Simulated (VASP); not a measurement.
# LaAl2Si2 (P-3m1) in VASP: a series of runs

LaAl2Si2 is run at these levels: PBEsol; tasks: single point, relaxation of cell and atoms.

Program: VASP 6.6.1. These are calculated values, not measurements. Logs are shortened: lines on timing, memory, paths and dates and some standing lists are left out, and cuts for length are marked.

## (1) The cell of the first run

It takes space group P-3m1 (No. 164, trigonal). The conventional cell has a = 4.209 Å, b = 4.209 Å, c = 6.922 Å, α = 90.00°, β = 90.00°, γ = 120.00°. Al (site symmetry 3m) has 4 Si at 2.51 to 2.54 Å and 3 Al at 3.08 Å within 3.3 Å. Within 3.3 Å of Si (site symmetry 3m) lie 4 Al at 2.51 to 2.54 Å and 3 La at 3.07 Å. Within 4.0 Å of La (site symmetry -3m) lie 6 Si at 3.07 Å and 6 Al at 3.50 Å.

## (2) Single point, PBEsol

INCAR reads:

```
  PREC = Accurate
  ENCUT = 520
  EDIFF = 1E-6
  ISMEAR = 0
  SIGMA = 0.05
  LREAL = F
  LASPH = T
  NELM = 80
  ALGO = Fast
  ISIF = 2
  LWAVE = F
  LCHARG = F
  GGA = PS
  NBANDS = 20
```

KPOINTS reads:

```
Automatic mesh
0
Gamma
  9 9 6
```

POSCAR reads:

```
LaAl2Si2
1.0
    4.2093335959      0.0000000000      0.0000000000
   -2.1046667980      3.6453898271      0.0000000000
    0.0000000000      0.0000000000      6.9221261038
Al Si La
2 2 1
Direct
    0.6666666667      0.3333333333      0.3629068040
    0.3333333333      0.6666666667      0.6370931960
    0.6666666667      0.3333333333      0.7293429956
    0.3333333333      0.6666666667      0.2706570044
    0.0000000000      0.0000000000      0.0000000000
```

Potentials or basis: VASP PAW PBE potentials, release 64 (Al, Si, La).

Command:

```console
$ cat potpaw_PBE.64/Al/POTCAR potpaw_PBE.64/Si/POTCAR potpaw_PBE.64/La/POTCAR > POTCAR
$ mpirun -np 1 vasp_std > vasp.out
```

OUTCAR:

```text
PREC = Accurate
   ENCUT = 520
   EDIFF = 1E-6
   ISMEAR = 0
   LREAL = F
   LASPH = T
   NELM = 80
   ISIF = 2
   GGA = PS

 ion  position               nearest neighbor table
   1  0.667  0.333  0.363-   4 2.51   4 2.51   4 2.51   3 2.54   2 3.08   2 3.08   2 3.08   5 3.50
                             5 3.50   5 3.50
   2  0.333  0.667  0.637-   3 2.51   3 2.51   3 2.51   4 2.54   1 3.08   1 3.08   1 3.08   5 3.50
                             5 3.50   5 3.50
   3  0.667  0.333  0.729-   2 2.51   2 2.51   2 2.51   1 2.54   5 3.07   5 3.07   5 3.07
   4  0.333  0.667  0.271-   1 2.51   1 2.51   1 2.51   2 2.54   5 3.07   5 3.07   5 3.07
   5  0.000  0.000  0.000-   3 3.07   4 3.07   3 3.07   4 3.07   3 3.07   4 3.07   1 3.50   2 3.50
                             2 3.50   1 3.50   1 3.50   2 3.50

  LATTYP: Found a hexagonal cell.
 ALAT       =     4.2093335959
 C/A-ratio  =     1.6444707805

  Lattice vectors:

 A1 = (   4.2093335959,   0.0000000000,   0.0000000000)
 A2 = (  -2.1046667980,   3.6453898271,   0.0000000000)
 A3 = (   0.0000000000,   0.0000000000,   6.9221261038)

Analysis of symmetry for initial positions (statically):
=====================================================================
 Subroutine PRICEL returns:
 Original cell was already a primitive cell.

 Routine SETGRP: Setting up the symmetry group for a
 hexagonal supercell.

 Subroutine GETGRP returns: Found 12 space group operations
 (whereof 12 operations were pure point group operations)
 out of a pool of 24 trial point group operations.

The static configuration has the point symmetry D_3d.

Analysis of symmetry for dynamics (positions and initial velocities):
=====================================================================
 Subroutine PRICEL returns:
 Original cell was already a primitive cell.

 Routine SETGRP: Setting up the symmetry group for a
 hexagonal supercell.

 Subroutine GETGRP returns: Found 12 space group operations
 (whereof 12 operations were pure point group operations)
 out of a pool of 24 trial point group operations.

The dynamic configuration has the point symmetry D_3d.

 Subroutine INISYM returns: Found 12 space group operations
 (whereof 12 operations are pure point group operations),
 and found     1 'primitive' translations

----------------------------------------------------------------------------------------

                                     Primitive cell

  volume of cell :     106.2177

  direct lattice vectors                    reciprocal lattice vectors
     4.209333596  0.000000000  0.000000000     0.237567296  0.137159542  0.000000000
    -2.104666798  3.645389827  0.000000000     0.000000000  0.274319084  0.000000000
     0.000000000  0.000000000  6.922126104     0.000000000  0.000000000  0.144464285

  length of vectors
     4.209333596  4.209333596  6.922126104     0.274319084  0.274319084  0.144464285

  position of ions in fractional coordinates (direct lattice)
     0.666666667  0.333333333  0.362906804
     0.333333333  0.666666667  0.637093196
     0.666666667  0.333333333  0.729342996
     0.333333333  0.666666667  0.270657004
     0.000000000  0.000000000  0.000000000

  ion indices of the primitive-cell ions
   primitive index   ion index
                 1           1
                 2           2
                 3           3
                 4           4
                 5           5

----------------------------------------------------------------------------------------

 KPOINTS: Automatic mesh

Automatic generation of k-mesh.
 Grid dimensions read from file:
 generate k-points for:    9    9    6

 Generating k-lattice:

  Cartesian coordinates                     Fractional coordinates (reciprocal lattice)
     0.026396366  0.015239949  0.000000000     0.111111111 -0.000000000  0.000000000
     0.000000000  0.030479898  0.000000000     0.000000000  0.111111111  0.000000000
     0.000000000  0.000000000  0.024077381     0.000000000  0.000000000  0.166666667

  Length of vectors
     0.030479898  0.030479898  0.024077381

  Shift w.r.t. Gamma in fractional coordinates (k-lattice)
     0.000000000  0.000000000  0.000000000

 Subroutine IBZKPT returns following result:
 ===========================================

 Found     62 irreducible k-points:

 Following reciprocal coordinates:
            Coordinates               Weight
  0.000000  0.000000  0.000000      1.000000
  0.111111 -0.000000  0.000000      6.000000
  0.222222 -0.000000  0.000000      6.000000
  0.333333  0.000000  0.000000      6.000000
  0.444444 -0.000000  0.000000      6.000000
  0.111111  0.111111  0.000000      6.000000
[... 16 lines left out ...]
  0.222222  0.111111  0.166667     12.000000
 -0.111111  0.333333  0.166667     12.000000
 [... further k-points ...]
   k-points           NKPTS =     62   k-points in BZ     NKDIM =     62   number of bands    NBANDS=     20
   number of dos      NEDOS =    301   number of ions     NIONS =      5
   total plane-waves  NPLWV =  55296
   dimension x,y,z NGX =    32 NGY =   32 NGZ =   54
   dimension x,y,z NGXF=    64 NGYF=   64 NGZF=  108
   ions per type =               2   2   1
   NGX,Y,Z   is equivalent  to a cutoff of  12.64, 12.64, 12.97 a.u.
   NGXF,Y,Z  is equivalent  to a cutoff of  25.28, 25.28, 25.94 a.u.
 SYSTEM =  unknown system
   PREC   = accura    normal or accurate (medium, high low for compatibility)
   ISTART =      0    job   : 0-new  1-cont  2-samecut
   ICHARG =      2    charge: 1-file 2-atom 10-const
   ISPIN  =      1    spin polarized calculation?
   LNONCOLLINEAR =      F non collinear calculations
   LSORBIT =      F    spin-orbit coupling
   LASPH  =      T    aspherical Exc in radial PAW
   ENCUT  =  520.0 eV  38.22 Ry    6.18 a.u.   7.83  7.83 12.87*2*pi/ulx,y,z
   NELM   =     80;   NELMIN=  2; NELMDL= -5     # of ELM steps
   EDIFF  = 0.1E-05   stopping-criterion for ELM
   LREAL  =      F    real-space projection
   EDIFFG = 0.1E-04   stopping-criterion for IOM
   NSW    =      0    number of steps for IOM
   IBRION =     -1    ionic relax: 0-MD 1-quasi-New 2-CG
   NFREE  =      0    steps in history (QN), initial steepest desc. (CG)
   ISIF   =      2    stress and relaxation
   ISYM   =      2    0-nonsym 1-usesym 2-fastsym
   POTIM  = 0.5000    time-step for ionic-motion
   TEBEG  =    0.0;   TEEND  =   0.0 temperature during run
   PSTRESS=    0.0 pullay stress
   NELECT =      25.0000    total number of electrons
   NUPDOWN=      -1.0000    fix difference up-down
   EMIN   =  10.00;   EMAX   =-10.00  energy-range for DOS
   EFERMI =   0.00;   METHOD = LEGACY
   ISMEAR =     0;   SIGMA  =   0.05  broadening in eV -4-tet -1-fermi 0-gaus
   EFERMI_NEDOS =   21; number of points for ismear=-14 and -15
   IALGO  =     68    algorithm
   IMIX   =      4    mixing-type and parameters
     AMIX     =   0.40;   BMIX     =  1.00
     AMIX_MAG =   1.60;   BMIX_MAG =  1.00
  volume/ion in A,a.u.               =      21.24       143.36
  Fermi-wavevector in a.u.,A,eV,Ry     =   1.010778  1.910094 13.900701  1.021673
  Thomas-Fermi vector in A             =   2.143788
   LORBIT       =      0    0 simple, 1 ext, 2 COOP (PROOUT), +10 PAW based schemes
   GGA     = PS    functional components
   LHFCALC =     F    Hartree Fock is set to
   AEXX    =    0.0000 exact exchange contribution
   IVDW    =     0    specifies the selected vdW correction
   LEPSILON=     F    determine dielectric tensor
   LRPA    =     F    only Hartree local field effects (RPA)
 non-spin polarized calculation
 RMM-DIIS sequential band-by-band and
 Gauss-broadening in eV      SIGMA  =   0.05
  energy-cutoff  :      520.00
  volume of cell :      106.22
 maximum number of plane-waves:      2880
   NGX = 15   NGY = 15   NGZ = 25

 number of electron      24.9999999 magnetization

 Free energy of the ion-electron system (eV)
  ---------------------------------------------------
  ext. energy  EPLUGINS =         0.00000000
  ---------------------------------------------------
  free energy    TOTEN  =       -27.13675258 eV

  energy without entropy =      -27.13453368  energy(sigma->0) =      -27.13564313

 E-fermi :   7.5102     XC(G=0):  -9.9613

 val. band max:        7.4906719354   @ k =   0.3333   0.1111   0.3333
 cond. band min:       7.5105420897   @ k =   0.1111  -0.0000   0.3333
 fundamental gap:      0.0198701544
 Fermi energy:         7.5102488208

 k-point     1 :       0.0000    0.0000    0.0000
  band No.  band energies     occupation
      1     -25.0678      2.00000
      2      -9.0727      2.00000
      3      -8.6533      2.00000
      4      -8.6533      2.00000
      5      -3.1701      2.00000
      6      -0.4631      2.00000
[... 12 lines left out ...]
     19       9.1108      0.00000
     20       9.3387      0.00000

 k-point     2 :       0.1111   -0.0000    0.0000
  band No.  band energies     occupation
      1     -25.0634      2.00000
      2      -9.0548      2.00000
      3      -8.7208      2.00000
      4      -8.6669      2.00000
      5      -3.0317      2.00000
      6      -0.4378      2.00000
[... 12 lines left out ...]
     19       9.3415      0.00000
     20       9.5578      0.00000

 k-point     3 :       0.2222   -0.0000    0.0000
  band No.  band energies     occupation
      1     -25.0522      2.00000
      2      -9.0092      2.00000
      3      -8.8842      2.00000
      4      -8.7011      2.00000
      5      -2.6382      2.00000
      6      -0.3747      2.00000
[... 12 lines left out ...]
     19       9.6958      0.00000
     20       9.7707      0.00000

 k-point     4 :       0.3333    0.0000    0.0000
  band No.  band energies     occupation
      1     -25.0395      2.00000
      2      -9.0605      2.00000
      3      -8.9545      2.00000
      4      -8.7395      2.00000
      5      -2.0450      2.00000
      6      -0.3425      2.00000
[... 429 lines left out ...]
 k-point    23 :       0.2222    0.1111    0.1667
  band No.  band energies     occupation
      1     -25.0437      2.00000
      2      -8.9878      2.00000
      3      -8.9715      2.00000
      4      -8.7473      2.00000
      5      -2.2246      2.00000
      6      -0.4375      2.00000
[... 12 lines left out ...]
     19       9.7432      0.00000
     20       9.8158      0.00000

 k-point    24 :      -0.1111    0.3333    0.1667
  band No.  band energies     occupation
      1     -25.0437      2.00000
      2      -8.9857      2.00000
      3      -8.9735      2.00000
      4      -8.7473      2.00000
      5      -2.2503      2.00000
      6      -0.3345      2.00000
[... 12 lines left out ...]
     19       9.7481      0.00000
     20       9.8162      0.00000

 [... further k-points ...]

------------------------ aborting loop because EDIFF is reached ----------------------------------------

  FORCE on cell =-STRESS in cart. coord.  units (eV):
  Direction    XX          YY          ZZ          XY          YZ          ZX
  --------------------------------------------------------------------------------------
  -------------------------------------------------------------------------------------
  Total        0.0521459      0.0521459      0.0504869     -0.0000000      0.0000000      0.0000000
  in kB        0.7865642      0.7865642      0.7615395     -0.0000000      0.0000000      0.0000000
  external PRESSURE =       0.7782227 kB  Pullay stress =       0.0000000 kB

 VOLUME and BASIS-vectors are now :
 -----------------------------------------------------------------------------
  energy-cutoff  :      520.00
  volume of cell :      106.22
      direct lattice vectors                 reciprocal lattice vectors
     4.209333596  0.000000000  0.000000000     0.237567296  0.137159542  0.000000000
    -2.104666798  3.645389827  0.000000000     0.000000000  0.274319084  0.000000000
     0.000000000  0.000000000  6.922126104     0.000000000  0.000000000  0.144464285

 POSITION                                       TOTAL-FORCE (eV/Angst)
 -----------------------------------------------------------------------------------
      2.10467      1.21513      2.51209        -0.000000      0.000000     -0.002927
     -0.00000      2.43026      4.41004         0.000000     -0.000000      0.002927
      2.10467      1.21513      5.04860         0.000000      0.000000      0.000863
     -0.00000      2.43026      1.87352        -0.000000     -0.000000     -0.000863
      0.00000      0.00000      0.00000         0.000000      0.000000      0.000000
 -----------------------------------------------------------------------------------
    total drift:                                0.000000      0.000000     -0.000000

  FREE ENERGIE OF THE ION-ELECTRON SYSTEM (eV)
  ---------------------------------------------------
  free  energy   TOTEN  =       -27.1367525757 eV

  energy  without entropy=      -27.1345336755  energy(sigma->0) =      -27.13564313
```

Run time: 2.4 min. Hardware: 1 thread of Intel Xeon 6975P-C (Granite Rapids), shared host; peak memory 0.35 GiB.

What came out:

```yaml
Free_energy: -27.1368 eV
Pressure: 0.1 GPa
Band_gap_on_the_k_mesh: zero (an odd number of electrons rules out a gap without spin polarisation)
```

Forces in eV/Å, atoms in the order of the input:
```
Al   0.000  0.000 -0.003
Al   0.000  0.000  0.003
Si   0.000  0.000  0.001
Si   0.000  0.000 -0.001
La   0.000  0.000  0.000
```

Levels at points of the mesh, in eV from the Fermi level:
```tsv
k point	band 9	band 10	band 11	band 12	band 13	band 14	band 15	band 16
(0.00, 0.00, 0.00)	-2.17	-0.47	-0.46	-0.46	0.03	0.28	0.84	0.84
(0.00, 0.00, 0.50)	-1.65	-1.65	-1.52	-1.52	-0.25	0.56	0.56	0.69
```

Caveat: the PAW data sets were made with another functional, which shifts forces and pressure a little; spin-orbit coupling is left out, which moves the levels of the heavy elements.

(Continued in part 2 of 2.)
